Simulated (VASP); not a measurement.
# Quasi-harmonic expansion of SrO, part 3 of 6

Aim: the thermal expansion and heat capacity of SrO from phonons at several volumes. The start is a cell from a database of measured crystal structures.

VASP 6.6.1; PBEsol; plane waves and PAW (Sr_sv, O).

So far. Step 3 (Second relaxation): Little changed from the start: no atom moved by 0.005 Å and no cell edge by 0.1 %. Step 4 (Static energy at fixed volume, volume scale 1): Little changed from the start: no atom moved by 0.005 Å and no cell edge by 0.1 %.

The database entry behind the starting cell differs from later determinations by our own check (about 0.5 % short), so it need not match the best structure at ambient conditions.

### Step 5. Force constants in the supercell, volume scale 1 (continued)

OUTCAR, selected parts (step 5):

```text
   k-points           NKPTS =      3   k-points in BZ     NKDIM =      3   number of bands    NBANDS=    264

   ENCUT  =  520.0 eV  38.22 Ry    6.18 a.u.  20.25 20.25 20.25*2*pi/ulx,y,z

   NELECT =     432.0000    total number of electrons

 E-fermi :   1.8513

 k-point     1 :       0.0000    0.0000    0.0000
  band No.  band energies     occupation
    ...
    212       1.3777      2.00000
    213       1.3777      2.00000
    214       1.5114      2.00000
    215       1.5114      2.00000
    216       1.5114      2.00000
    217       5.1817      0.00000
    218       5.1833      0.00000
    219       5.1833      0.00000
    220       5.1833      0.00000
    221       5.1833      0.00000
    ...

 POSITION                                       TOTAL-FORCE (eV/Angst)
 -----------------------------------------------------------------------------------
      2.56694      2.56694      2.56694         0.000910      0.003103      0.003103
      5.13389      5.13389      2.56694         0.000867      0.003122     -0.003122
      7.70083      7.70083      2.56694        -0.011676     -0.000000     -0.000034
      5.13389      2.56694      5.13389         0.000867     -0.003122      0.003122
      7.70083      5.13389      5.13389        -0.000195      0.000006      0.000006
     10.26777      7.70083      5.13389         0.002618     -0.000000      0.004080
      7.70083      2.56694      7.70083        -0.011676     -0.000034      0.000000
     10.26777      5.13389      7.70083         0.002618      0.004080      0.000000
     12.83471      7.70083      7.70083        -0.008457     -0.000000      0.000000
      2.56694      5.13389      5.13389         0.000910     -0.003103     -0.003103
      5.13389      7.70083      5.13389         0.002566     -0.000000     -0.004049
      7.70083     10.26777      5.13389        -0.000195     -0.000006      0.000006
      5.13389      5.13389      7.70083         0.002566     -0.004049      0.000000
      7.70083      7.70083      7.70083         0.002767     -0.000000      0.000000
     10.26777     10.26777      7.70083         0.002618     -0.004080      0.000000
      7.70083      5.13389     10.26777        -0.000195      0.000006     -0.000006
     10.26777      7.70083     10.26777         0.002618     -0.000000     -0.004080
     12.83471     10.26777     10.26777         0.000867     -0.003122     -0.003122
      2.56694      7.70083      7.70083        -0.006236     -0.000000      0.000000
      5.13389     10.26777      7.70083         0.002566      0.004049      0.000000
      7.70083     12.83471      7.70083        -0.011676      0.000034      0.000000
      5.13389      7.70083     10.26777         0.002566     -0.000000      0.004049
      7.70083     10.26777     10.26777        -0.000195     -0.000006     -0.000006
     10.26777     12.83471     10.26777         0.000910     -0.003103      0.003103
[...]
-----------------------------------------------------------------------------------
    total drift:                               -0.000368     -0.000000     -0.000000

  FREE ENERGIE OF THE ION-ELECTRON SYSTEM (eV)
  ---------------------------------------------------
  free  energy   TOTEN  =      -341.2732959534 eV

  energy  without entropy=     -341.2732959534  energy(sigma->0) =     -341.27329595

 Eigenvectors and eigenvalues of the dynamical matrix
 ----------------------------------------------------

   1 f  =   13.049383 THz    81.991690 2PiTHz  435.280556 cm-1    53.967887 meV
             X         Y         Z           dx          dy          dz
      2.566943  2.566943  2.566943     0.026805   -0.007510    0.000000
      5.133886  5.133886  2.566943     0.019263   -0.015052    0.002318
      7.700829  7.700829  2.566943     0.005405   -0.028910    0.018700
      5.133886  2.566943  5.133886     0.029833   -0.015762    0.003027
      7.700829  5.133886  5.133886     0.026165   -0.019430    0.009220
     10.267771  7.700829  5.133886     0.012394   -0.033200    0.025690
      7.700829  2.566943  7.700829    -0.016430    0.033025   -0.043235
     10.267771  5.133886  7.700829    -0.020010    0.029445   -0.036955
     12.834714  7.700829  7.700829    -0.037743    0.011712   -0.024447
      2.566943  5.133886  5.133886     0.038634   -0.024564   -0.017054
      5.133886  7.700829  5.133886     0.034967   -0.028232   -0.010862
      7.700829 10.267771  5.133886     0.021196   -0.042002    0.005609
      5.133886  5.133886  7.700829     0.045537   -0.028941   -0.010152
      7.700829  7.700829  7.700829     0.041957   -0.032521   -0.003872
     10.267771 10.267771  7.700829     0.024224   -0.050254    0.008636
      7.700829  5.133886 10.267771    -0.000638    0.019934   -0.056327
     10.267771  7.700829 10.267771    -0.008181    0.012391   -0.054009
     12.834714 10.267771 10.267771    -0.022039   -0.001467   -0.037626
      2.566943  7.700829  7.700829    -0.004214    0.020809    0.028319
      5.133886 10.267771  7.700829    -0.007794    0.017229    0.034599
      7.700829 12.834714  7.700829    -0.025527   -0.000504    0.047107
      5.133886  7.700829 10.267771     0.002776    0.016520    0.035309
      7.700829 10.267771 10.267771    -0.004767    0.008977    0.037626
     10.267771 12.834714 10.267771    -0.018625   -0.004881    0.054009
[...]
7.700829  7.700829 10.267771     0.019745   -0.105620    0.068320
     10.267771 10.267771 10.267771     0.097929   -0.027436   -0.000000

   2 f  =   13.049383 THz    81.991690 2PiTHz  435.280556 cm-1    53.967887 meV
             X         Y         Z           dx          dy          dz
      2.566943  2.566943  2.566943     0.016388   -0.011370   -0.000000
      5.133886  5.133886  2.566943     0.030657    0.002898    0.050178
      7.700829  7.700829  2.566943    -0.005407   -0.033165    0.043930
      5.133886  2.566943  5.133886     0.017636    0.051829    0.001247
      7.700829  5.133886  5.133886    -0.021475    0.012718   -0.001954
     10.267771  7.700829  5.133886    -0.047450   -0.013257    0.001887
      7.700829  2.566943  7.700829    -0.009442    0.036594   -0.025830
     10.267771  5.133886  7.700829    -0.038464    0.007572   -0.018942
     12.834714  7.700829  7.700829    -0.021148    0.024887    0.028189
      2.566943  5.133886  5.133886     0.044353    0.025111    0.036482
      5.133886  7.700829  5.133886     0.005242   -0.013999    0.033281
      7.700829 10.267771  5.133886    -0.020733   -0.039974    0.037121
      5.133886  5.133886  7.700829    -0.007779    0.034931   -0.015650
      7.700829  7.700829  7.700829    -0.036801    0.005909   -0.008762
     10.267771 10.267771  7.700829    -0.019485    0.023225    0.038368
      7.700829  5.133886 10.267771    -0.024767    0.029785   -0.032638
     10.267771  7.700829 10.267771    -0.010499    0.044053    0.017540
     12.834714 10.267771 10.267771    -0.046562    0.007990    0.011291
      2.566943  7.700829  7.700829     0.057949   -0.030797   -0.019426
      5.133886 10.267771  7.700829     0.028927   -0.059819   -0.012539
      7.700829 12.834714  7.700829     0.046242   -0.042503    0.034592
      5.133886  7.700829 10.267771     0.015906   -0.010888   -0.061469
      7.700829 10.267771 10.267771     0.030174    0.003380   -0.011291
     10.267771 12.834714 10.267771    -0.005889   -0.032683   -0.017540
[...]
7.700829  7.700829 10.267771    -0.019753   -0.121165    0.160490
     10.267771 10.267771 10.267771     0.059872   -0.041540    0.000000

   3 f  =   13.049383 THz    81.991690 2PiTHz  435.280556 cm-1    53.967887 meV
             X         Y         Z           dx          dy          dz
    [... 9114 further lines ...]
      5.133886  5.133886 10.267771     0.071393   -0.024559   -0.000013
      7.700829  7.700829 10.267771     0.071393   -0.024559   -0.000013
     10.267771 10.267771 10.267771     0.071393   -0.024559   -0.000013

 ELASTIC MODULI CONTR FROM IONIC RELAXATION (kBar)
 Direction    XX          YY          ZZ          XY          YZ          ZX
 --------------------------------------------------------------------------------
 XX           0.0000      0.0000      0.0000      0.0000      0.0000      0.0000
 YY           0.0000      0.0000      0.0000      0.0000      0.0000      0.0000
 ZZ           0.0000      0.0000      0.0000      0.0000      0.0000      0.0000
 XY           0.0000      0.0000      0.0000      0.0000      0.0000      0.0000
 YZ           0.0000      0.0000      0.0000      0.0000      0.0000      0.0000
 ZX           0.0000      0.0000      0.0000      0.0000      0.0000      0.0000
 --------------------------------------------------------------------------------

[... 1 part as in an earlier step ...]

[... 11 further parts left out ...]
```

The last energy, forces, stress and levels in OUTCAR belong to the last displaced cell, not to the cell of POSCAR.

Numbers from this step:

| Item | Value |
| --- | --- |
| electrons | 432 |
| bands | 264 |
| irreducible k-points | 3 |
| lowest frequency | 8.838 cm⁻¹ |
| highest frequency | 468.6 cm⁻¹ |
| zero point energy | 40.43 meV/atom |
| free energy 300 | -0.9454 meV/atom |

Vibrational free energy against temperature:

| temperature (K) | vibrational free energy (meV/atom) |
| --- | --- |
| 0 | 40.4 |
| 40 | 40.3 |
| 80 | 39.1 |
| 120 | 35.9 |
| 160 | 30.7 |
| 200 | 23.6 |
| 240 | 14.9 |
| 280 | 4.67 |
| 360 | -19.6 |
| 400 | -33.4 |
| 440 | -48.2 |
| 480 | -63.8 |
| 520 | -80.3 |
| 560 | -97.6 |
| 600 | -116 |
| 640 | -134 |
| 680 | -153 |
| 720 | -173 |
| 760 | -194 |
| 800 | -215 |
| 840 | -236 |
| 880 | -258 |
| 960 | -304 |
| 1000 | -327 |
| 1040 | -351 |
| 1080 | -375 |
| 1120 | -399 |
| 1160 | -424 |
| 1200 | -449 |
| 1240 | -475 |

### Step 6. Static energy at fixed volume, volume scale 1.02

System of this step: SrO. It takes space group Fm-3m (No. 225, cubic). The conventional cell has a = 5.168 Å, b = 5.168 Å, c = 5.168 Å, α = 90.00°, β = 90.00°, γ = 90.00°. Nearest to Sr lie 6 O at 2.58 Å. Nearest to O lie 6 Sr at 2.58 Å. Farther neighbours and most contacts between anions are not listed.

Contents of INCAR:

```
SYSTEM = SrO
PREC = Accurate
ENCUT = 520
EDIFF = 1E-08
NELM = 100
ISMEAR = 0
SIGMA = 0.05
LREAL = .FALSE.
ALGO = Normal
GGA = PS
NBANDS = 14
LORBIT = 11
LWAVE = .FALSE.
LCHARG = .FALSE.
KPAR = 12
IBRION = 2
NSW = 30
ISIF = 4
EDIFFG = -0.002
```

Contents of POSCAR:

```
SrO
1.0
    0.0000000000      2.5839429527      2.5839429527
    2.5839429527      0.0000000000      2.5839429527
    2.5839429527      2.5839429527      0.0000000000
Sr O
1 1
Direct
    0.5000000000      0.5000000000      0.5000000000
    0.0000000000      0.0000000000      0.0000000000
```

Contents of KPOINTS:

```
Automatic mesh
0
Gamma
11 11 11
0 0 0
```

PAW data sets: Sr_sv and O (PBE family, release 64).

The run is started by

```bash
$ mpirun -np 12 vasp_std
```

What it wrote:

```text
[... set-up lines as in an earlier step ...]
 entering main loop
       N       E                     dE             d eps       ncg     rms          rms(c)
DAV:   1     0.630276355292E+02    0.63028E+02   -0.78239E+03  1568   0.107E+03
DAV:   2    -0.112377478425E+02   -0.74265E+02   -0.67897E+02  2246   0.223E+02
DAV:   3    -0.145405531255E+02   -0.33028E+01   -0.32842E+01  2200   0.410E+01
DAV:   4    -0.146077237020E+02   -0.67171E-01   -0.67160E-01  1946   0.399E+00
[...]
DAV:  15    -0.126363833292E+02   -0.17268E-07   -0.41813E-09  1194   0.537E-04    0.357E-04
DAV:  16    -0.126363833178E+02    0.11411E-07   -0.11503E-09   862   0.340E-04    0.874E-05
DAV:  17    -0.126363833213E+02   -0.35213E-08   -0.41405E-10   814   0.141E-04
   1 F= -.12636383E+02 E0= -.12636383E+02  d E =-.126364E+02
[...]
reached required accuracy - stopping structural energy minimisation
```

Wall time 3.8 s (12 MPI ranks of AMD EPYC 9R45, shared host); peak memory 1.8 GiB; 32 s of CPU time.

OUTCAR, selected parts (step 6):

```text
  Total       -0.3826895     -0.3826895     -0.3826895      0.0000000      0.0000000      0.0000000
  in kB      -17.7696278    -17.7696278    -17.7696278      0.0000000      0.0000000      0.0000000
  external PRESSURE =     -17.7696278 kB  Pullay stress =       0.0000000 kB

 POSITION                                       TOTAL-FORCE (eV/Angst)
 -----------------------------------------------------------------------------------
      2.58394      2.58394      2.58394         0.000000     -0.000000      0.000000
      0.00000      0.00000      0.00000        -0.000000      0.000000     -0.000000
 -----------------------------------------------------------------------------------
    total drift:                                0.000000      0.000000      0.000000

  FREE ENERGIE OF THE ION-ELECTRON SYSTEM (eV)
  ---------------------------------------------------
  free  energy   TOTEN  =       -12.6363833213 eV

  energy  without entropy=      -12.6363833213  energy(sigma->0) =      -12.63638332

[... 2 parts as in an earlier step ...]

[... 2 further parts left out ...]
[key lines of the parts left out:]
E-fermi :   1.7661
```

Little changed from the start: no atom moved by 0.005 Å and no cell edge by 0.1 %.

### Step 7. Force constants in the supercell, volume scale 1.02

System of this step: SrO. The cell holds 54 atoms: 27 Sr and 27 O. Cell: a = 10.963 Å, b = 10.963 Å, c = 10.963 Å, α = 60.0°, β = 60.0°, γ = 60.0°. It derives from SrO, repeated 3×3×3.

Contents of INCAR:

```
SYSTEM = SrO
PREC = Accurate
ENCUT = 520
EDIFF = 1E-07
NELM = 100
ISMEAR = 0
SIGMA = 0.05
LREAL = .FALSE.
ALGO = Normal
GGA = PS
NBANDS = 264
LWAVE = .FALSE.
LCHARG = .FALSE.
KPAR = 4
IBRION = 6
NSW = 1
NFREE = 2
POTIM = 0.015
ISIF = 0
ADDGRID = .TRUE.
```

Contents of POSCAR:

```
SrO
1.0
    0.0000000000      7.7518288581      7.7518288581
    7.7518288581      0.0000000000      7.7518288581
    7.7518288581      7.7518288581      0.0000000000
Sr O
27 27
Direct
    0.1666666667      0.1666666667      0.1666666667
    0.1666666667      0.1666666667      0.5000000000
    0.1666666667      0.1666666667      0.8333333333
    0.1666666667      0.5000000000      0.1666666667
    0.1666666667      0.5000000000      0.5000000000
    0.1666666667      0.5000000000      0.8333333333
    0.1666666667      0.8333333333      0.1666666667
    0.1666666667      0.8333333333      0.5000000000
    0.1666666667      0.8333333333      0.8333333333
    0.5000000000      0.1666666667      0.1666666667
    0.5000000000      0.1666666667      0.5000000000
    0.5000000000      0.1666666667      0.8333333333
    0.5000000000      0.5000000000      0.1666666667
    0.5000000000      0.5000000000      0.5000000000
    0.5000000000      0.5000000000      0.8333333333
    0.5000000000      0.8333333333      0.1666666667
    0.5000000000      0.8333333333      0.5000000000
    0.5000000000      0.8333333333      0.8333333333
    0.8333333333      0.1666666667      0.1666666667
    0.8333333333      0.1666666667      0.5000000000
    0.8333333333      0.1666666667      0.8333333333
    0.8333333333      0.5000000000      0.1666666667
    0.8333333333      0.5000000000      0.5000000000
    0.8333333333      0.5000000000      0.8333333333
    0.8333333333      0.8333333333      0.1666666667
    0.8333333333      0.8333333333      0.5000000000
    0.8333333333      0.8333333333      0.8333333333
    0.0000000000      0.0000000000      0.0000000000
    0.0000000000      0.0000000000      0.3333333333
    0.0000000000      0.0000000000      0.6666666667
    0.0000000000      0.3333333333      0.0000000000
    0.0000000000      0.3333333333      0.3333333333
    0.0000000000      0.3333333333      0.6666666667
    0.0000000000      0.6666666667      0.0000000000
    0.0000000000      0.6666666667      0.3333333333
    0.0000000000      0.6666666667      0.6666666667
    0.3333333333      0.0000000000      0.0000000000
    0.3333333333      0.0000000000      0.3333333333
    0.3333333333      0.0000000000      0.6666666667
    0.3333333333      0.3333333333      0.0000000000
    0.3333333333      0.3333333333      0.3333333333
    0.3333333333      0.3333333333      0.6666666667
    0.3333333333      0.6666666667      0.0000000000
    0.3333333333      0.6666666667      0.3333333333
    0.3333333333      0.6666666667      0.6666666667
    0.6666666667      0.0000000000      0.0000000000
    0.6666666667      0.0000000000      0.3333333333
    0.6666666667      0.0000000000      0.6666666667
    0.6666666667      0.3333333333      0.0000000000
    0.6666666667      0.3333333333      0.3333333333
    0.6666666667      0.3333333333      0.6666666667
    0.6666666667      0.6666666667      0.0000000000
    0.6666666667      0.6666666667      0.3333333333
    0.6666666667      0.6666666667      0.6666666667
```

Contents of KPOINTS:

```
Automatic mesh
0
Gamma
2 2 2
0 0 0
```

The run is started by

```bash
$ mpirun -np 12 vasp_std
```

What it wrote:

```text
[banner, memory and clock lines left out]
running   12 mpi-ranks, on    1 nodes
[...]
[... a notice as in an earlier step ...]

 [... a notice as in an earlier step ...]

 [... a notice as in an earlier step ...]

 LDA part: xc-table for (Slater+PW92), standard interpolation
 POSCAR, INCAR and KPOINTS ok, starting setup
[...]
entering main loop
       N       E                     dE             d eps       ncg     rms          rms(c)
DAV:   1     0.314956279386E+04    0.31496E+04   -0.22504E+05  1584   0.158E+03
DAV:   2    -0.973363837407E+02   -0.32469E+04   -0.31151E+04  1926   0.380E+02
DAV:   3    -0.376401210259E+03   -0.27906E+03   -0.27726E+03  1989   0.998E+01
DAV:   4    -0.393743135190E+03   -0.17342E+02   -0.17299E+02  2340   0.204E+01
[...]
DAV:  15    -0.341183616701E+03   -0.10010E-05   -0.42291E-05  2169   0.126E-02    0.670E-02
DAV:  16    -0.341183615497E+03    0.12039E-05   -0.10577E-05  1992   0.538E-03    0.268E-02
DAV:  17    -0.341183615497E+03    0.35652E-09   -0.58897E-07  1557   0.129E-03
   1 F= -.34118362E+03 E0= -.34118362E+03  d E =-.763385E-13
[... from here on, the cycles between the ionic steps are left out ...]
   2 F= -.34118283E+03 E0= -.34118283E+03  d E =-.711565E-13
   3 F= -.34118283E+03 E0= -.34118283E+03  d E =-.694472E-13
   4 F= -.34118306E+03 E0= -.34118306E+03  d E =-.664890E-13
   5 F= -.34118306E+03 E0= -.34118306E+03  d E =-.672545E-13
 Finite differences progress:
  Degree of freedom:   2/  2
  Displacement:        2/  2
  Total:               4/  4
```

Elapsed: 15 min, on 12 MPI ranks; peak memory 16 GiB.

OUTCAR, selected parts (step 7):

```text
 POSITION                                       TOTAL-FORCE (eV/Angst)
 -----------------------------------------------------------------------------------
      2.58394      2.58394      2.58394         0.000883      0.003025      0.003025
      5.16789      5.16789      2.58394         0.000843      0.003043     -0.003043
      7.75183      7.75183      2.58394        -0.011876     -0.000000     -0.000022
      5.16789      2.58394      5.16789         0.000843     -0.003043      0.003043
      7.75183      5.16789      5.16789        -0.000182      0.000005      0.000005
     10.33577      7.75183      5.16789         0.002545     -0.000000      0.003967
      7.75183      2.58394      7.75183        -0.011876     -0.000022      0.000000
     10.33577      5.16789      7.75183         0.002545      0.003967      0.000000
     12.91971      7.75183      7.75183        -0.005709     -0.000000      0.000000
      2.58394      5.16789      5.16789         0.000883     -0.003025     -0.003025
      5.16789      7.75183      5.16789         0.002495     -0.000000     -0.003938
      7.75183     10.33577      5.16789        -0.000182     -0.000005      0.000005
      5.16789      5.16789      7.75183         0.002495     -0.003938      0.000000
      7.75183      7.75183      7.75183         0.002719     -0.000000      0.000000
[...]
-----------------------------------------------------------------------------------
    total drift:                               -0.000554     -0.000000     -0.000000

  FREE ENERGIE OF THE ION-ELECTRON SYSTEM (eV)
  ---------------------------------------------------
  free  energy   TOTEN  =      -341.1830550414 eV

  energy  without entropy=     -341.1830550414  energy(sigma->0) =     -341.18305504

[... 1 part as in an earlier step ...]

[... 2 further parts left out ...]
[key lines of the parts left out:]
E-fermi :   1.6725
```

Vibrational free energy against temperature:

temperature (K), vibrational free energy (meV/atom) and a bar from the least value:
```
        0         39 ##############################
       40         39 ##############################
      120         34 ##############################
      160         29 #############################
      240         13 ############################
      280          2 ############################
      360        -23 ##########################
      400        -37 ##########################
      480        -68 ########################
      520        -85 #######################
      600       -121 #####################
      640       -140 ####################
      720       -180 #################
      760       -200 ################
      840       -244 ##############
      880       -266 #############
      960       -312 ##########
     1000       -336 #########
     1080       -384 ######
     1120       -409 ####
     1200       -460 #
     1240       -486
```

(Continued in part 4 of 6.)

[Lines on the potential files, build, host, timing and source positions are cut from VASP's logs without a mark.]

[Logs are printed without paths, hosts, clocks, repeated set-up lines and the standing remarks that a program may print on its own settings, such as how far it seeks lower states.]

[Hosts, paths, dates, database ids (printed as entryN), source tags and the programs' standing remarks are cut or masked in the printed files.]

[In band tables of VASP the shares of atoms and orbitals are scaled to a sum of 1 inside the atoms' spheres.]
